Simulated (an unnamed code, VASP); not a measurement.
**BN: VASP beside the unnamed code**

Aim: how closely do two programs agree when they are given the same cell, functional and k mesh? The cell is taken from a series of runs on this material, whose earlier steps may have relaxed, scaled, displaced or heated it; both programs get it as it stands.

Method: plane waves, with VASP 6.6.1 beside it; LDA, in the unnamed code.

### 1. The structure

The structure is orthorhombic, space group Fmm2 (No. 42). Conventional cell: a = 2.490 Å, b = 6.545 Å, c = 4.307 Å, α = 90.00°, β = 90.00°, γ = 90.00°. B has 3 N at 1.44 Å nearest. N has 3 B at 1.44 Å nearest. Farther neighbours and most contacts between anions are not listed.

As a file:

```cif
data_structure
_symmetry_space_group_name_H-M 'Fmm2'
_symmetry_Int_Tables_number 42
_cell_length_a 2.4904
_cell_length_b 6.5453
_cell_length_c 4.3068
_cell_angle_alpha 90.000
_cell_angle_beta 90.000
_cell_angle_gamma 90.000
_cell_volume 70.20
loop_
_atom_site_label
_atom_site_type_symbol
_atom_site_symmetry_multiplicity
_atom_site_Wyckoff_symbol
_atom_site_fract_x
_atom_site_fract_y
_atom_site_fract_z
_atom_site_occupancy
B1 B 4 a 0.50000 0.00000 0.50013 1
N1 N 4 a 0.50000 0.00000 0.16657 1
```

### 2. VASP: zone-centre phonons, LDA

Second derivatives magnify differences that forces hide, and they need a tight electronic threshold.

Lines of VASP's logs that name or quote its potential files are left out.

The input, INCAR:

```
SYSTEM = BN
PREC = Accurate
ENCUT = 600
EDIFF = 1E-08
NELM = 120
ISMEAR = 0
SIGMA = 0.01
LREAL = .FALSE.
ALGO = Normal
GGA = CA
NBANDS = 10
LORBIT = 11
LWAVE = .FALSE.
LCHARG = .FALSE.
ISIF = 2
IBRION = 8
LEPSILON = .TRUE.
LASPH = .TRUE.
GGA_COMPAT = .FALSE.
EFERMI = MIDGAP
KPAR = 2
```

The input, POSCAR:

```
BN
1.0
    0.0000000000      3.2726426160      2.1533974520
    1.2452000550      0.0000000000      2.1533974520
    1.2452000550      3.2726426160      0.0000000000
B N
1 1
Direct
    0.0001273326      0.0001273326      0.9998726674
    0.6665726574      0.6665726574      0.3334273426
```

The input, KPOINTS:

```
Automatic mesh
0
Gamma
12 12 12
0 0 0
```

Potentials, in the order of the species: B and N (LDA family, release 64).

The run is started by

```
mpirun -np 2 vasp_std
```

Numbers of over 12 decimals in the logs are rounded to 6 here.

The program printed:

```text
[banner, memory and clock lines left out]
running    2 mpi-ranks, on    1 nodes
 distrk:  each k-point on    1 cores,    2 groups
 distr:  one band on    1 cores,    1 groups

 POSCAR found type information on POSCAR B N
 POSCAR found :  2 types and       2 ions
 LDA part: xc-table for (Slater(with rela. corr.)+CA(PZ))
 , standard interpolation
 POSCAR, INCAR and KPOINTS ok, starting setup
 FFT: planning ... GRIDC
 FFT: planning ... GRID_SOFT
 FFT: planning ... GRID
 WAVECAR not read
 entering main loop
       N       E                     dE             d eps       ncg     rms          rms(c)
DAV:   1     0.149491471833E+02    0.14949E+02   -0.50688E+03  5656   0.838E+02
DAV:   2    -0.205609782213E+02   -0.35510E+02   -0.33916E+02  6798   0.167E+02
DAV:   3    -0.213275605879E+02   -0.76658E+00   -0.76506E+00  6804   0.231E+01
DAV:   4    -0.213295328869E+02   -0.19723E-02   -0.19722E-02  6410   0.140E+00
DAV:   5    -0.213295402790E+02   -0.73921E-05   -0.73921E-05  6612   0.735E-02    0.789E+00
DAV:   6    -0.195475039073E+02    0.17820E+01   -0.60718E+00  5990   0.146E+01    0.351E+00
DAV:   7    -0.193477959404E+02    0.19971E+00   -0.22070E-01  6388   0.360E+00    0.208E+00
DAV:   8    -0.192896708194E+02    0.58125E-01   -0.14955E-01  6284   0.246E+00    0.235E-01
DAV:   9    -0.192892570271E+02    0.41379E-03   -0.24715E-03  6158   0.446E-01    0.130E-01
DAV:  10    -0.192892394615E+02    0.17566E-04   -0.16525E-04  6480   0.124E-01    0.222E-02
DAV:  11    -0.192892423017E+02   -0.28402E-05   -0.62928E-06  6390   0.182E-02    0.137E-02
DAV:  12    -0.192892420412E+02    0.26055E-06   -0.20948E-06  6266   0.968E-03    0.498E-04
DAV:  13    -0.192892420483E+02   -0.71257E-08   -0.43519E-08  6420   0.207E-03
   1 F= -.19289242E+02 E0= -.19289242E+02  d E =0.000000E+00
 Linear response reoptimize wavefunctions to high precision
DAV:   1    -0.192892420490E+02   -0.74351E-09   -0.87894E-10  6412   0.260E-04
DAV:   2    -0.192892420490E+02   -0.48885E-11   -0.56514E-12  3214   0.226E-05
 Linear response G [H, r] |phi>, progress :
  Direction:   1
       N       E                     dE             d eps       ncg     rms
RMM:   1    -0.296075714136E+02   -0.29608E+02    0.74255E+00 12177   0.456E+01
RMM:   2    -0.295738914040E+02    0.33680E-01   -0.86187E-01  8985   0.794E+00
RMM:   3    -0.295767299929E+02   -0.28386E-02   -0.67143E-03  9868   0.502E-01
RMM:   4    -0.295765681108E+02    0.16188E-03   -0.26064E-04 10599   0.456E-02
RMM:   5    -0.295765494004E+02    0.18710E-04   -0.24826E-05 10335   0.527E-03
RMM:   6    -0.295765476746E+02    0.17258E-05   -0.67672E-06  9562   0.109E-03
RMM:   7    -0.295765475702E+02    0.10432E-06   -0.57242E-06  7984   0.656E-04
RMM:   8    -0.295765475799E+02   -0.96874E-08   -0.57162E-06  7368   0.595E-04
RMM:   9    -0.295765475815E+02   -0.15545E-08   -0.56576E-06  7074   0.591E-04
RMM:  10    -0.295765475824E+02   -0.94267E-09   -0.53442E-06  6847   0.591E-04
RMM:  11    -0.295765475825E+02   -0.11145E-09   -0.55481E-06  6250   0.591E-04
 Linear response G [H, r] |phi>, progress :
  Direction:   2
       N       E                     dE             d eps       ncg     rms
RMM:   1    -0.277402014726E+02   -0.27740E+02    0.51826E+01 11546   0.543E+01
RMM:   2    -0.293406378070E+02   -0.16004E+01   -0.54111E-01  8907   0.620E+00
RMM:   3    -0.293491264233E+02   -0.84886E-02   -0.89831E-03  9532   0.595E-01
RMM:   4    -0.293492540418E+02   -0.12762E-03   -0.12376E-04  9936   0.623E-02
RMM:   5    -0.293492562709E+02   -0.22291E-05   -0.11148E-05  9645   0.852E-03
RMM:   6    -0.293492563036E+02   -0.32713E-07   -0.89509E-06  8751   0.174E-03
RMM:   7    -0.293492563022E+02    0.14760E-08   -0.88626E-06  7968   0.750E-04
RMM:   8    -0.293492563201E+02   -0.17963E-07   -0.90395E-06  7245   0.612E-04
RMM:   9    -0.293492563217E+02   -0.16311E-08   -0.90334E-06  6260   0.591E-04
RMM:  10    -0.293492563216E+02    0.14462E-09   -0.90182E-06  5765   0.591E-04
RMM:  11    -0.293492563222E+02   -0.64011E-09   -0.90574E-06  5253   0.590E-04
 Linear response G [H, r] |phi>, progress :
  Direction:   3
       N       E                     dE             d eps       ncg     rms
RMM:   1    -0.296049340969E+02   -0.29605E+02    0.74869E+00 12480   0.456E+01
RMM:   2    -0.295716157834E+02    0.33318E-01   -0.82211E-01  9031   0.790E+00
RMM:   3    -0.295761714167E+02   -0.45556E-02   -0.38894E-03  9847   0.498E-01
RMM:   4    -0.295762524635E+02   -0.81047E-04   -0.35058E-05 10648   0.437E-02
RMM:   5    -0.295762540166E+02   -0.15531E-05   -0.19275E-06 10380   0.503E-03
RMM:   6    -0.295762541210E+02   -0.10442E-06   -0.20268E-06  9692   0.905E-04
RMM:   7    -0.295762541419E+02   -0.20848E-07   -0.22262E-06  8301   0.456E-04
RMM:   8    -0.295762541425E+02   -0.62178E-09   -0.21709E-06  7430   0.396E-04
RMM:   9    -0.295762541460E+02   -0.34411E-08   -0.21916E-06  7048   0.393E-04
RMM:  10    -0.295762541466E+02   -0.66293E-09   -0.22061E-06  6937   0.391E-04
[...]
RMM:   3    -0.896249656234E-01    0.12841E-01   -0.71082E-03 14766   0.546E-01    0.237E-01
RMM:   4    -0.898803882793E-01   -0.25542E-03   -0.62698E-03 15065   0.501E-01    0.671E-02
RMM:   5    -0.913335524122E-01   -0.14532E-02   -0.10596E-04 15845   0.768E-02    0.799E-03
RMM:   6    -0.914211748841E-01   -0.87622E-04   -0.27299E-06 16029   0.103E-02    0.319E-03
[...]
Degree of freedom:   2/  6
       N       E                     dE             d eps       ncg     rms          rms(c)
RMM:   1    -0.382355027722E-01   -0.38236E-01    0.39194E-02 21225   0.133E+00
RMM:   2    -0.385704816316E-01   -0.33498E-03   -0.36237E-04 15116   0.156E-01    0.146E-01
RMM:   3    -0.383557613303E-01    0.21472E-03   -0.48431E-05 14513   0.511E-02    0.852E-02
RMM:   4    -0.383151323977E-01    0.40629E-04   -0.45762E-05 15061   0.485E-02    0.113E-02
RMM:   5    -0.382311672972E-01    0.83965E-04   -0.29255E-06 15672   0.109E-02    0.134E-03
RMM:   6    -0.382232704551E-01    0.78968E-05   -0.30587E-08 16071   0.116E-03    0.530E-04
RMM:   7    -0.382199611793E-01    0.33093E-05   -0.13192E-08 16225   0.642E-04    0.113E-04
RMM:   8    -0.382200014816E-01   -0.40302E-07   -0.72089E-09 16073   0.142E-04    0.272E-05
RMM:   9    -0.382200952888E-01   -0.93807E-07   -0.68852E-09 16325   0.602E-05    0.246E-06
RMM:  10    -0.382200911022E-01    0.41865E-08   -0.68705E-09 15620   0.205E-05    0.233E-07
 first order change of Fermi-energy   0.17884E-04
 force on displaced ion       1 direction 2 :   0.000 -13.038   0.000
 Born effective charge ion    1 direction 2 :   0.000   0.727   0.000
 Linear response progress:
  Degree of freedom:   3/  6
       N       E                     dE             d eps       ncg     rms          rms(c)
RMM:   1    -0.492547450726E-01   -0.49255E-01   -0.11118E-02 13373   0.159E+00
RMM:   2    -0.422665434320E-01    0.69882E-02   -0.12767E-03  8784   0.305E-01    0.222E-01
RMM:   3    -0.419247179300E-01    0.34183E-03   -0.32926E-04  9059   0.138E-01    0.120E-01
RMM:   4    -0.422427171064E-01   -0.31800E-03   -0.34154E-04  8927   0.140E-01    0.149E-02
RMM:   5    -0.422578115366E-01   -0.15094E-04   -0.34862E-06  9364   0.148E-02    0.140E-03
RMM:   6    -0.422564857529E-01    0.13258E-05    0.12164E-08  9398   0.105E-03    0.643E-04
RMM:   7    -0.422532716814E-01    0.32141E-05    0.23336E-08  9166   0.682E-04    0.597E-05
RMM:   8    -0.422534961982E-01   -0.22452E-06   -0.15371E-08  9616   0.101E-04    0.291E-05
RMM:   9    -0.422533887038E-01    0.10749E-06   -0.14689E-08  9743   0.466E-05    0.322E-06
RMM:  10    -0.422534015024E-01   -0.12799E-07   -0.15076E-08  8886   0.302E-05    0.137E-06
RMM:  11    -0.422533993421E-01    0.21603E-08   -0.15850E-08  7261   0.283E-05    0.121E-07
 first order change of Fermi-energy   0.31253E+01
 force on displaced ion       1 direction 3 :   0.000   0.000 -43.024
 Born effective charge ion    1 direction 3 :   0.000   0.000   2.688
 Linear response progress:
  Degree of freedom:   4/  6
       N       E                     dE             d eps       ncg     rms          rms(c)
RMM:   1    -0.237681344901E+00   -0.23768E+00    0.13454E-01 18632   0.351E+00
RMM:   2    -0.229813592471E+00    0.78678E-02   -0.27292E-03 15023   0.491E-01    0.283E-01
RMM:   3    -0.230639797775E+00   -0.82621E-03   -0.77302E-04 14120   0.217E-01    0.151E-01
RMM:   4    -0.232982474070E+00   -0.23427E-02   -0.74454E-04 13924   0.207E-01    0.259E-02
RMM:   5    -0.233036088881E+00   -0.53615E-04   -0.12550E-05 16012   0.305E-02    0.157E-03
RMM:   6    -0.233048603708E+00   -0.12515E-04   -0.13402E-07 15845   0.217E-03    0.788E-04
RMM:   7    -0.233047055556E+00    0.15482E-05   -0.12894E-07 16326   0.645E-04    0.510E-05
RMM:   8    -0.233047639284E+00   -0.58373E-06   -0.52890E-08 16279   0.119E-04    0.323E-05
RMM:   9    -0.233047552069E+00    0.87214E-07   -0.52191E-08 16634   0.765E-05    0.235E-06
RMM:  10    -0.233047553056E+00   -0.98665E-09   -0.55078E-08 15092   0.524E-05    0.850E-07
 first order change of Fermi-energy   0.10233E-02
 force on displaced ion       2 direction 1 : -43.060   0.000   0.020
 Born effective charge ion    2 direction 1 :  -2.693   0.000  -0.002
 Linear response progress:
  Degree of freedom:   5/  6
       N       E                     dE             d eps       ncg     rms          rms(c)
RMM:   1    -0.240647110263E+00   -0.24065E+00    0.15120E-01 17432   0.312E+00
RMM:   2    -0.241196748108E+00   -0.54964E-03   -0.80135E-04 15000   0.256E-01    0.195E-01
RMM:   3    -0.241630710634E+00   -0.43396E-03   -0.86195E-04 14617   0.195E-01    0.881E-02
RMM:   4    -0.242837225907E+00   -0.12065E-02   -0.50612E-04 14558   0.150E-01    0.116E-02
RMM:   5    -0.242812230895E+00    0.24995E-04   -0.48333E-06 16009   0.174E-02    0.145E-03
RMM:   6    -0.242826488940E+00   -0.14258E-04   -0.16606E-07 15322   0.175E-03    0.335E-04
RMM:   7    -0.242827544420E+00   -0.10555E-05   -0.11817E-07 16249   0.410E-04    0.422E-05
RMM:   8    -0.242828016461E+00   -0.47204E-06   -0.11586E-07 15315   0.105E-04    0.228E-05
RMM:   9    -0.242827869982E+00    0.14648E-06   -0.11578E-07 15491   0.744E-05    0.130E-06
RMM:  10    -0.242827873931E+00   -0.39490E-08   -0.11584E-07 14942   0.550E-05    0.461E-07
RMM:  11    -0.242827872844E+00    0.10863E-08   -0.11511E-07 10812   0.535E-05    0.305E-08
 first order change of Fermi-energy   0.13616E-03
 force on displaced ion       2 direction 2 :   0.000 -13.038   0.002
 Born effective charge ion    2 direction 2 :   0.000  -0.726  -0.000
 Linear response progress:
  Degree of freedom:   6/  6
       N       E                     dE             d eps       ncg     rms          rms(c)
RMM:   1    -0.234797139199E+00   -0.23480E+00    0.16188E-01 10928   0.350E+00
RMM:   2    -0.229928509889E+00    0.48686E-02   -0.29082E-03  8806   0.488E-01    0.283E-01
RMM:   3    -0.230727864751E+00   -0.79935E-03   -0.78171E-04  8288   0.217E-01    0.151E-01
RMM:   4    -0.233070603268E+00   -0.23427E-02   -0.76825E-04  8229   0.208E-01    0.260E-02
RMM:   5    -0.233122507890E+00   -0.51905E-04   -0.12715E-05  9452   0.297E-02    0.184E-03
RMM:   6    -0.233134719507E+00   -0.12212E-04   -0.12034E-07  9229   0.222E-03    0.928E-04
RMM:   7    -0.233133251089E+00    0.14684E-05   -0.23341E-08  9630   0.687E-04    0.570E-05
RMM:   8    -0.233133966128E+00   -0.71504E-06   -0.55578E-08  9690   0.133E-04    0.384E-05
RMM:   9    -0.233133741875E+00    0.22425E-06   -0.54480E-08  9760   0.719E-05    0.458E-06
RMM:  10    -0.233133781074E+00   -0.39199E-07   -0.53315E-08  9678   0.538E-05    0.212E-06
RMM:  11    -0.233133780809E+00    0.26513E-09   -0.54993E-08  8699   0.508E-05    0.104E-07
 first order change of Fermi-energy  -0.31257E+01
 force on displaced ion       2 direction 3 :   0.000   0.000 -43.009
 Born effective charge ion    2 direction 3 :   0.000   0.000  -2.687
 Born effective charges drift removed
 Linear response finished
```

From OUTCAR (step 2):

```text
ion  position               nearest neighbor table
   1  0.000  0.000  1.000-   2 1.44   2 1.44   2 1.44
   2  0.667  0.667  0.333-   1 1.44   1 1.44   1 1.44

  LATTYP: Found a face centered orthorhombic cell.
 ALAT       =     2.4904001100
 B/A-ratio  =     1.7293586226
 C/A-ratio  =     2.6282062893

 Subroutine GETGRP returns: Found  4 space group operations
 (whereof  4 operations were pure point group operations)

The static configuration has the point symmetry C_2v.

 Found    280 irreducible k-points:

   k-points           NKPTS =    280   k-points in BZ     NKDIM =    280   number of bands    NBANDS=     10

   dimension x,y,z NGX =    32 NGY =   20 NGZ =   28
   dimension x,y,z NGXF=    64 NGYF=   40 NGZF=   56

   ENCUT  =  600.0 eV  44.10 Ry    6.64 a.u.   7.82  4.97  6.99*2*pi/ulx,y,z

   NELECT =       8.0000    total number of electrons

 k-points in reciprocal lattice and weights: Automatic mesh
   0.00000000  0.00000000  0.00000000       0.001
   0.08333333 -0.00000000 -0.00000000       0.005
   0.16666667 -0.00000000 -0.00000000       0.005
   0.25000000 -0.00000000 -0.00000000       0.005
   0.33333333 -0.00000000 -0.00000000       0.005
   0.41666667 -0.00000000  0.00000000       0.005
   0.50000000 -0.00000000 -0.00000000       0.002
   0.08333333  0.08333333  0.00000000       0.001
   0.16666667  0.08333333  0.00000000       0.005
[...]
-0.08333333  0.41666667  0.50000000       0.001
   0.00000000  0.50000000  0.50000000       0.001

 average (electrostatic) potential at core
       1 -33.9332       2 -64.5472

  Total        0.0553498     -0.0216605      0.0546789      0.0000000      0.0000000      0.0000000
  in kB        5.0528325     -1.9773701      4.9915882      0.0000000      0.0000000      0.0000000
  external PRESSURE =       2.6890169 kB  Pullay stress =       0.0000000 kB

  energy-cutoff  :      600.00
  volume of cell :       17.55
      direct lattice vectors                 reciprocal lattice vectors
     0.000000000  3.272642616  2.153397452    -0.401541903  0.152781730  0.232191229
     1.245200055  0.000000000  2.153397452     0.401541903 -0.152781730  0.232191229
     1.245200055  3.272642616  0.000000000     0.401541903  0.152781730 -0.232191229

 POSITION                                       TOTAL-FORCE (eV/Angst)
 -----------------------------------------------------------------------------------
      1.24520      3.27264      0.00055         0.000000      0.000000      0.000038
      1.24520      3.27264      2.87079         0.000000      0.000000     -0.000038
 -----------------------------------------------------------------------------------
    total drift:                                0.000002      0.000003     -0.000025

 MACROSCOPIC STATIC DIELECTRIC TENSOR (including local field effects in DFT)
 ------------------------------------------------------
           4.901475     0.000000     0.000000
           0.000000     2.744472     0.000000
           0.000000     0.000000     4.933398
 ------------------------------------------------------

 PIEZOELECTRIC TENSOR (including local field effects)  for field in x, y, z        (C/m^2)
          XX          YY          ZZ          XY          YZ          ZX
  --------------------------------------------------------------------------------
  x     0.00000     0.00000     0.00000     0.00000     0.00000    -1.14677
  y     0.00000     0.00000     0.00000     0.00000    -0.07030     0.00000
  z    -1.13788    -0.03164     1.16441     0.00000     0.00000     0.00000

 BORN EFFECTIVE CHARGES (including local field effects) (in |e|, cummulative output)
 ---------------------------------------------------------------------------------
 ion    1
    1     2.69357     0.00000     0.00000
    2     0.00000     0.72648     0.00000
    3     0.00000     0.00000     2.68860
 ion    2
    1    -2.69357     0.00000     0.00000
    2     0.00000    -0.72648     0.00000
    3     0.00000     0.00000    -2.68860

 Eigenvectors and eigenvalues of the dynamical matrix
 ----------------------------------------------------

   1 f  =   41.533628 THz   260.963479 2PiTHz 1385.412694 cm-1   171.769205 meV
             X         Y         Z           dx          dy          dz
      1.245200  3.272643  0.000548     0.751179    0.000000    0.000000
      1.245200  3.272643  2.870792    -0.660099    0.000000    0.000000

   2 f  =   41.513775 THz   260.838742 2PiTHz 1384.750486 cm-1   171.687102 meV
             X         Y         Z           dx          dy          dz
      1.245200  3.272643  0.000548     0.000000    0.000000    0.751243
      1.245200  3.272643  2.870792     0.000000    0.000000   -0.660026

   3 f  =   22.854590 THz   143.599624 2PiTHz  762.347062 cm-1    94.518947 meV
             X         Y         Z           dx          dy          dz
      1.245200  3.272643  0.000548     0.000000    0.751197    0.000000
      1.245200  3.272643  2.870792     0.000000   -0.660078    0.000000

   4 f/i=    0.000328 THz     0.002061 2PiTHz    0.010942 cm-1     0.001357 meV
             X         Y         Z           dx          dy          dz
      1.245200  3.272643  0.000548     0.000000   -0.660078    0.000000
      1.245200  3.272643  2.870792     0.000000   -0.751197    0.000000

   5 f/i=    0.000565 THz     0.003547 2PiTHz    0.018832 cm-1     0.002335 meV
             X         Y         Z           dx          dy          dz
      1.245200  3.272643  0.000548    -0.660099    0.000000    0.000000
      1.245200  3.272643  2.870792    -0.751179    0.000000    0.000000

   6 f/i=    0.003461 THz     0.021745 2PiTHz    0.115439 cm-1     0.014313 meV
             X         Y         Z           dx          dy          dz
      1.245200  3.272643  0.000548     0.000000    0.000000   -0.660026
      1.245200  3.272643  2.870792     0.000000    0.000000   -0.751243

 MACROSCOPIC STATIC DIELECTRIC TENSOR IONIC CONTRIBUTION
 ------------------------------------------------------
           1.737271     0.000000     0.000000
           0.000000     0.417363     0.000000
           0.000000     0.000000     1.732572
 ------------------------------------------------------

 ELASTIC MODULI CONTR FROM IONIC RELAXATION (kBar)
 Direction    XX          YY          ZZ          XY          YZ          ZX
 --------------------------------------------------------------------------------
 XX        -392.5556      4.6103    391.0602      0.0000      0.0000      0.0000
 YY           4.6103     -0.0541     -4.5927      0.0000      0.0000      0.0000
 ZZ         391.0602     -4.5927   -389.5706      0.0000      0.0000      0.0000
 XY           0.0000      0.0000      0.0000      0.0000      0.0000      0.0000
 YZ           0.0000      0.0000      0.0000      0.0000     -0.6350      0.0000
 ZX           0.0000      0.0000      0.0000      0.0000      0.0000   -412.4846
 --------------------------------------------------------------------------------

 PIEZOELECTRIC TENSOR IONIC CONTR  for field in x, y, z        (C/m^2)
          XX          YY          ZZ          XY          YZ          ZX
  --------------------------------------------------------------------------------
  x     0.00000     0.00000     0.00000     0.00000     0.00000     0.79654
  y     0.00000     0.00000     0.00000     0.00000    -0.01532     0.00000
  z     0.77601    -0.00911    -0.77306     0.00000     0.00000     0.00000
```

[end of part 1 of 2]

[Lines on the potential files, build, host, timing and source positions are cut from VASP's logs without a mark.]

[Logs are printed without paths, hosts, clocks, repeated set-up lines and the standing remarks that a program may print on its own settings, such as how far it seeks lower states.]

[Hosts, paths, dates, database ids (printed as entryN), source tags and the programs' standing remarks are cut or masked in the printed files.]

[VASP runs that did not converge can be left out without a line of their own.]
